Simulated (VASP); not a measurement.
# TiAu (P4mm) in VASP: single point with r2SCAN

Aim: the single point of TiAu with r2SCAN.

All numbers are computed with VASP 6.6.1; they aren't measurements. Logs are shortened: lines on timing, memory, paths and dates and some standing lists are left out, and cuts for length are marked.

### 1 The cell of the first run

The structure is tetragonal, space group P4mm (No. 99). The conventional cell has a = 3.254 Å, b = 3.254 Å, c = 3.254 Å, α = 90.00°, β = 90.00°, γ = 90.00°. Within 3.6 Å of Ti (site symmetry 4mm) lie 8 Au at 2.71 to 2.94 Å and 6 Ti at 3.25 Å. Within 3.6 Å of Au (site symmetry 4mm) lie 8 Ti at 2.71 to 2.94 Å and 6 Au at 3.25 Å.

### 2 Single point, r2SCAN (atom 1 (Ti) moved by (-0.200, +0.000) A along x and y)

File POSCAR:

```
TiAu
1.0
    3.2540000000      0.0000000000      0.0000000000
    0.0000000000      3.2540000000      0.0000000000
    0.0000000000      0.0000000000      3.2540000000
Ti Au
1 1
Direct
    0.4385371850      0.5000000000      0.5000000000
    0.0000000000      0.0000000000      0.0000000000
```

File INCAR.step1:

```
  ALGO = Normal
  EDIFF = 1E-5
  ENCUT = 550
  GGA = PE
  GGA_COMPAT = F
  ISMEAR = 0
  LASPH = T
  LCHARG = F
  LREAL = F
  LWAVE = T
  NBANDS = 18
  NELM = 120
  PREC = Accurate
  SIGMA = 0.15
```

File INCAR.step2:

```
  ALGO = Normal
  EDIFF = 1E-6
  ENCUT = 550
  GGA_COMPAT = F
  ISIF = 2
  ISMEAR = 0
  ISTART = 1
  LASPH = T
  LCHARG = F
  LMIXTAU = T
  LREAL = F
  LWAVE = F
  METAGGA = R2SCAN
  NBANDS = 18
  NELM = 120
  PREC = Accurate
  SIGMA = 0.15
```

File KPOINTS:

```
k-points
0
Gamma
  14 14 14
```

Potentials or basis: VASP PAW PBE potentials, release 64 (Ti_sv, Au).

Command:

```bash
$ cat potpaw_PBE.64/Ti_sv/POTCAR potpaw_PBE.64/Au/POTCAR > POTCAR
$ cp INCAR.step1 INCAR
$ mpirun -np 1 vasp_std > vasp.out
$ cp INCAR.step2 INCAR
$ mpirun -np 1 vasp_std > vasp.out
```

OUTCAR:

```text
EDIFF = 1E-6
   ENCUT = 550
   ISIF = 2
   ISMEAR = 0
   ISTART = 1
   LASPH = T
   LREAL = F
   METAGGA = R2SCAN
   NELM = 120
   PREC = Accurate

 ion  position               nearest neighbor table
   1  0.439  0.500  0.500-   2 2.71   2 2.71   2 2.71   2 2.71   2 2.94   2 2.94   2 2.94   2 2.94

   2  0.000  0.000  0.000-   1 2.71   1 2.71   1 2.71   1 2.71   1 2.94   1 2.94   1 2.94   1 2.94

  LATTYP: Found a simple cubic cell.
 ALAT       =     3.2540000000

  Lattice vectors:

 A1 = (   3.2540000000,   0.0000000000,   0.0000000000)
 A2 = (   0.0000000000,   3.2540000000,   0.0000000000)
 A3 = (   0.0000000000,   0.0000000000,   3.2540000000)

Analysis of symmetry for initial positions (statically):
=====================================================================
 Subroutine PRICEL returns:
 Original cell was already a primitive cell.

 Routine SETGRP: Setting up the symmetry group for a
 simple cubic supercell.

 Subroutine GETGRP returns: Found  8 space group operations
 (whereof  8 operations were pure point group operations)
 out of a pool of 48 trial point group operations.

The static configuration has the point symmetry C_4v.

Analysis of symmetry for dynamics (positions and initial velocities):
=====================================================================
 Subroutine PRICEL returns:
 Original cell was already a primitive cell.

 Routine SETGRP: Setting up the symmetry group for a
 simple cubic supercell.

 Subroutine GETGRP returns: Found  8 space group operations
 (whereof  8 operations were pure point group operations)
 out of a pool of 48 trial point group operations.

The dynamic configuration has the point symmetry C_4v.

 Subroutine INISYM returns: Found  8 space group operations
 (whereof  8 operations are pure point group operations),
 and found     1 'primitive' translations

----------------------------------------------------------------------------------------

                                     Primitive cell

  volume of cell :      34.4550

  direct lattice vectors                    reciprocal lattice vectors
     3.254000000  0.000000000  0.000000000     0.307314075  0.000000000  0.000000000
     0.000000000  3.254000000  0.000000000     0.000000000  0.307314075  0.000000000
     0.000000000  0.000000000  3.254000000     0.000000000  0.000000000  0.307314075

  length of vectors
     3.254000000  3.254000000  3.254000000     0.307314075  0.307314075  0.307314075

  position of ions in fractional coordinates (direct lattice)
     0.438537185  0.500000000  0.500000000
     0.000000000  0.000000000  0.000000000

  ion indices of the primitive-cell ions
   primitive index   ion index
                 1           1
                 2           2

----------------------------------------------------------------------------------------

 KPOINTS: k-points

Automatic generation of k-mesh.
 Grid dimensions read from file:
 generate k-points for:   14   14   14

 Generating k-lattice:

  Cartesian coordinates                     Fractional coordinates (reciprocal lattice)
     0.021951005  0.000000000  0.000000000     0.071428571  0.000000000  0.000000000
     0.000000000  0.021951005  0.000000000     0.000000000  0.071428571  0.000000000
     0.000000000  0.000000000  0.021951005     0.000000000  0.000000000  0.071428571

  Length of vectors
     0.021951005  0.021951005  0.021951005

  Shift w.r.t. Gamma in fractional coordinates (k-lattice)
     0.000000000  0.000000000  0.000000000

 Subroutine IBZKPT returns following result:
 ===========================================

 Found    288 irreducible k-points:

 Following reciprocal coordinates:
            Coordinates               Weight
  0.000000  0.000000  0.000000      1.000000
  0.071429  0.000000  0.000000      2.000000
  0.000000  0.071429  0.000000      4.000000
  0.142857  0.000000  0.000000      2.000000
  0.000000  0.142857  0.000000      4.000000
  0.214286  0.000000  0.000000      2.000000
[... 16 lines left out ...]
  0.071429  0.000000  0.214286      8.000000
  0.285714  0.071429  0.000000      8.000000
 [... further k-points ...]
   k-points           NKPTS =    288   k-points in BZ     NKDIM =    288   number of bands    NBANDS=     18
   number of dos      NEDOS =    301   number of ions     NIONS =      2
   total plane-waves  NPLWV =  21952
   dimension x,y,z NGX =    28 NGY =   28 NGZ =   28
   dimension x,y,z NGXF=    56 NGYF=   56 NGZF=   56
   ions per type =               1   1
   NGX,Y,Z   is equivalent  to a cutoff of  14.31, 14.31, 14.31 a.u.
   NGXF,Y,Z  is equivalent  to a cutoff of  28.61, 28.61, 28.61 a.u.
 SYSTEM =  unknown system
   PREC   = accura    normal or accurate (medium, high low for compatibility)
   ISTART =      1    job   : 0-new  1-cont  2-samecut
   ICHARG =      0    charge: 1-file 2-atom 10-const
   ISPIN  =      1    spin polarized calculation?
   LNONCOLLINEAR =      F non collinear calculations
   LSORBIT =      F    spin-orbit coupling
   LASPH  =      T    aspherical Exc in radial PAW
   ENCUT  =  550.0 eV  40.42 Ry    6.36 a.u.   6.22  6.22  6.22*2*pi/ulx,y,z
   NELM   =    120;   NELMIN=  2; NELMDL=  0     # of ELM steps
   EDIFF  = 0.1E-05   stopping-criterion for ELM
   LREAL  =      F    real-space projection
   EDIFFG = 0.1E-04   stopping-criterion for IOM
   NSW    =      0    number of steps for IOM
   IBRION =     -1    ionic relax: 0-MD 1-quasi-New 2-CG
   NFREE  =      0    steps in history (QN), initial steepest desc. (CG)
   ISIF   =      2    stress and relaxation
   ISYM   =      2    0-nonsym 1-usesym 2-fastsym
   POTIM  = 0.5000    time-step for ionic-motion
   TEBEG  =    0.0;   TEEND  =   0.0 temperature during run
   PSTRESS=    0.0 pullay stress
   NELECT =      23.0000    total number of electrons
   NUPDOWN=      -1.0000    fix difference up-down
   EMIN   =  10.00;   EMAX   =-10.00  energy-range for DOS
   EFERMI =   0.00;   METHOD = LEGACY
   ISMEAR =     0;   SIGMA  =   0.15  broadening in eV -4-tet -1-fermi 0-gaus
   EFERMI_NEDOS =   21; number of points for ismear=-14 and -15
   IALGO  =     38    algorithm
   IMIX   =      4    mixing-type and parameters
     AMIX     =   0.40;   BMIX     =  1.00
     AMIX_MAG =   1.60;   BMIX_MAG =  1.00
  volume/ion in A,a.u.               =      17.23       116.26
  Fermi-wavevector in a.u.,A,eV,Ry     =   1.430759  2.703743 27.852106  2.047072
  Thomas-Fermi vector in A             =   2.550570
   LORBIT       =      0    0 simple, 1 ext, 2 COOP (PROOUT), +10 PAW based schemes
   METAGGA = R2SCAN    functional components
   LHFCALC =     F    Hartree Fock is set to
   AEXX    =    0.0000 exact exchange contribution
   IVDW    =     0    specifies the selected vdW correction
   LEPSILON=     F    determine dielectric tensor
   LRPA    =     F    only Hartree local field effects (RPA)
 non-spin polarized calculation
 Gauss-broadening in eV      SIGMA  =   0.15
  energy-cutoff  :      550.00
  volume of cell :       34.46
 maximum number of plane-waves:      1024
 NGX is ok and might be reduce to    28
   NGX = 13   NGY = 13   NGZ = 13

 number of electron      22.9999997 magnetization

 Free energy of the ion-electron system (eV)
  ---------------------------------------------------
  ext. energy  EPLUGINS =         0.00000000
  ---------------------------------------------------
  free energy    TOTEN  =       -64.16332920 eV

  energy without entropy =      -64.12198348  energy(sigma->0) =      -64.14265634

 E-fermi :   9.3267     XC(G=0): -13.0965

 val. band max:        9.3262322479   @ k =   0.2143   0.4286   0.2143
 cond. band min:       9.3269340337   @ k =   0.0714   0.0000   0.1429
 fundamental gap:      0.0007017859
 Fermi energy:         9.3266613556

 k-point     1 :       0.0000    0.0000    0.0000
  band No.  band energies     occupation
      1     -50.6047      2.00000
      2     -25.7574      2.00000
      3     -25.7574      2.00000
      4     -25.7014      2.00000
      5       0.1809      2.00000
      6       2.6271      2.00000
[... 10 lines left out ...]
     17      16.3191      0.00000
     18      16.6444      0.00000

 k-point     2 :       0.0714    0.0000    0.0000
  band No.  band energies     occupation
      1     -50.6041      2.00000
      2     -25.7570      2.00000
      3     -25.7570      2.00000
      4     -25.7080      2.00000
      5       0.2734      2.00000
      6       2.6528      2.00000
[... 10 lines left out ...]
     17      16.5709      0.00000
     18      16.5709      0.00000

 k-point     3 :       0.0000    0.0714    0.0000
  band No.  band energies     occupation
      1     -50.6041      2.00000
      2     -25.7640      2.00000
      3     -25.7571      2.00000
      4     -25.7010      2.00000
      5       0.2741      2.00000
      6       2.6730      2.00000
[... 10 lines left out ...]
     17      16.5772      0.00000
     18      16.8572      0.00000

 k-point     4 :       0.1429    0.0000    0.0000
  band No.  band energies     occupation
      1     -50.6025      2.00000
      2     -25.7559      2.00000
      3     -25.7559      2.00000
      4     -25.7266      2.00000
      5       0.5427      2.00000
      6       2.7263      2.00000
[... 10 lines left out ...]
     17      17.2522      0.00000
     18      17.2522      0.00000

 k-point     5 :       0.0000    0.1429    0.0000
  band No.  band energies     occupation
      1     -50.6025      2.00000
      2     -25.7826      2.00000
      3     -25.7561      2.00000
      4     -25.6997      2.00000
      5       0.5454      2.00000
      6       2.7780      2.00000
[... 10 lines left out ...]
     17      17.2721      0.00000
     18      17.4449      0.00000

 k-point     6 :       0.2143    0.0000    0.0000
  band No.  band energies     occupation
      1     -50.6003      2.00000
      2     -25.7544      2.00000
      3     -25.7544      2.00000
      4     -25.7533      2.00000
      5       0.9603      2.00000
      6       2.8373      2.00000
[... 10 lines left out ...]
     17      18.2275      0.00000
     18      18.2275      0.00000

 k-point     7 :       0.0000    0.2143    0.0000
  band No.  band energies     occupation
      1     -50.6003      2.00000
      2     -25.8095      2.00000
      3     -25.7546      2.00000
      4     -25.6980      2.00000
      5       0.9662      2.00000
      6       2.8927      2.00000
[... 10 lines left out ...]
     17      18.2608      0.00000
     18      18.3037      0.00000

 k-point     8 :       0.2857    0.0000    0.0000
  band No.  band energies     occupation
      1     -50.5978      2.00000
      2     -25.7829      2.00000
      3     -25.7527      2.00000
      4     -25.7527      2.00000
      5       1.4658      2.00000
      6       2.9680      2.00000
[... 10 lines left out ...]
     17      19.3880      0.00000
     18      19.3880      0.00000
[... 229 lines left out ...]
     17      16.7316      0.00000
     18      17.6181      0.00000

 k-point    20 :       0.0714    0.0000    0.1429
  band No.  band energies     occupation
      1     -50.6020      2.00000
      2     -25.7821      2.00000
      3     -25.7556      2.00000
      4     -25.7062      2.00000
      5       0.6343      2.00000
      6       2.8073      2.00000
[... 10 lines left out ...]
     17      16.8792      0.00000
     18      17.4544      0.00000

 k-point    21 :       0.2143    0.0714    0.0000
  band No.  band energies     occupation
      1     -50.5998      2.00000
      2     -25.7611      2.00000
      3     -25.7539      2.00000
      4     -25.7523      2.00000
      5       1.0446      2.00000
      6       2.8780      2.00000
[... 10 lines left out ...]
     17      17.6199      0.00000
     18      18.3678      0.00000

 k-point    22 :       0.0000    0.2143    0.0714
  band No.  band energies     occupation
      1     -50.5997      2.00000
      2     -25.8088      2.00000
      3     -25.7609      2.00000
      4     -25.6975      2.00000
      5       1.0503      2.00000
      6       2.9377      2.00000
[... 10 lines left out ...]
     17      17.6500      0.00000
     18      18.4458      0.00000

 k-point    23 :       0.0714    0.0000    0.2143
  band No.  band energies     occupation
      1     -50.5997      2.00000
      2     -25.8088      2.00000
      3     -25.7541      2.00000
      4     -25.7043      2.00000
      5       1.0496      2.00000
      6       2.9268      2.00000
[... 10 lines left out ...]
     17      17.6787      0.00000
     18      18.3959      0.00000

 k-point    24 :       0.2857    0.0714    0.0000
  band No.  band energies     occupation
      1     -50.5973      2.00000
      2     -25.7821      2.00000
      3     -25.7587      2.00000
      4     -25.7521      2.00000
      5       1.5412      2.00000
      6       3.0054      2.00000
[... 10 lines left out ...]
     17      18.6587      0.00000
     18      19.4892      0.00000

 [... further k-points ...]

------------------------ aborting loop because EDIFF is reached ----------------------------------------

  FORCE on cell =-STRESS in cart. coord.  units (eV):
  Direction    XX          YY          ZZ          XY          YZ          ZX
  --------------------------------------------------------------------------------------
  -------------------------------------------------------------------------------------
  Total       -0.0639361      0.1387377      0.1387377      0.0000000     -0.0000000     -0.0000000
  in kB       -2.9730607      6.4513784      6.4513784      0.0000000     -0.0000000     -0.0000000
  external PRESSURE =       3.3098987 kB  Pullay stress =       0.0000000 kB

 VOLUME and BASIS-vectors are now :
 -----------------------------------------------------------------------------
  energy-cutoff  :      550.00
  volume of cell :       34.46
      direct lattice vectors                 reciprocal lattice vectors
     3.254000000  0.000000000  0.000000000     0.307314075  0.000000000  0.000000000
     0.000000000  3.254000000  0.000000000     0.000000000  0.307314075  0.000000000
     0.000000000  0.000000000  3.254000000     0.000000000  0.000000000  0.307314075

 POSITION                                       TOTAL-FORCE (eV/Angst)
 -----------------------------------------------------------------------------------
      1.42700      1.62700      1.62700         0.514280      0.000000     -0.000000
      0.00000      0.00000      0.00000        -0.514280     -0.000000      0.000000
 -----------------------------------------------------------------------------------
    total drift:                               -0.000250      0.000000     -0.000000

  FREE ENERGIE OF THE ION-ELECTRON SYSTEM (eV)
  ---------------------------------------------------
  free  energy   TOTEN  =       -64.1633292012 eV

  energy  without entropy=      -64.1219834812  energy(sigma->0) =      -64.14265634
```

It took 17 min on 1 thread of Oxide Virtual Turin-like, shared host; peak memory 0.3 GiB.

Results:

| Item | Value |
| --- | --- |
| Free energy | -64.1633 eV |
| Pressure | 0.3 GPa |
| Largest force | 0.514 eV/Å |
| Band gap on the k mesh | zero (an odd number of electrons rules out a gap without spin polarisation) |

Forces in eV/Å, atoms in the order of the input:
```
Ti   0.514  0.000  0.000
Au  -0.514  0.000  0.000
```

Levels at points of the mesh, in eV from the Fermi level:
```
           k point  band 9  band 10  band 11  band 12  band 13  band 14  band 15  band 16
(0.00, 0.00, 0.00)   -4.65    -4.65     0.13     0.38     2.00     2.00     2.04     6.99
(0.50, 0.00, 0.00)   -4.48    -4.06    -2.66    -0.65     0.33     0.33     1.55     2.82
(0.00, 0.50, 0.00)   -4.45    -4.04    -2.69    -0.60     0.34     0.47     1.63     2.72
(0.50, 0.50, 0.00)   -3.65    -2.20    -0.53    -0.46     0.93     1.97     2.06     2.26
(0.00, 0.50, 0.50)   -3.67    -2.36    -0.45    -0.45     0.67     1.89     1.89     2.25
(0.50, 0.50, 0.50)   -3.60    -2.09    -1.95    -1.95     2.31     2.32     2.44     7.11
```

Caveat: the cell differs from its parent crystal (atom 1 (Ti) moved by (-0.200, +0.000) A along x and y); the PAW data sets were made with another functional, which shifts forces and pressure a little; spin-orbit coupling is left out, which moves the levels of the heavy elements.
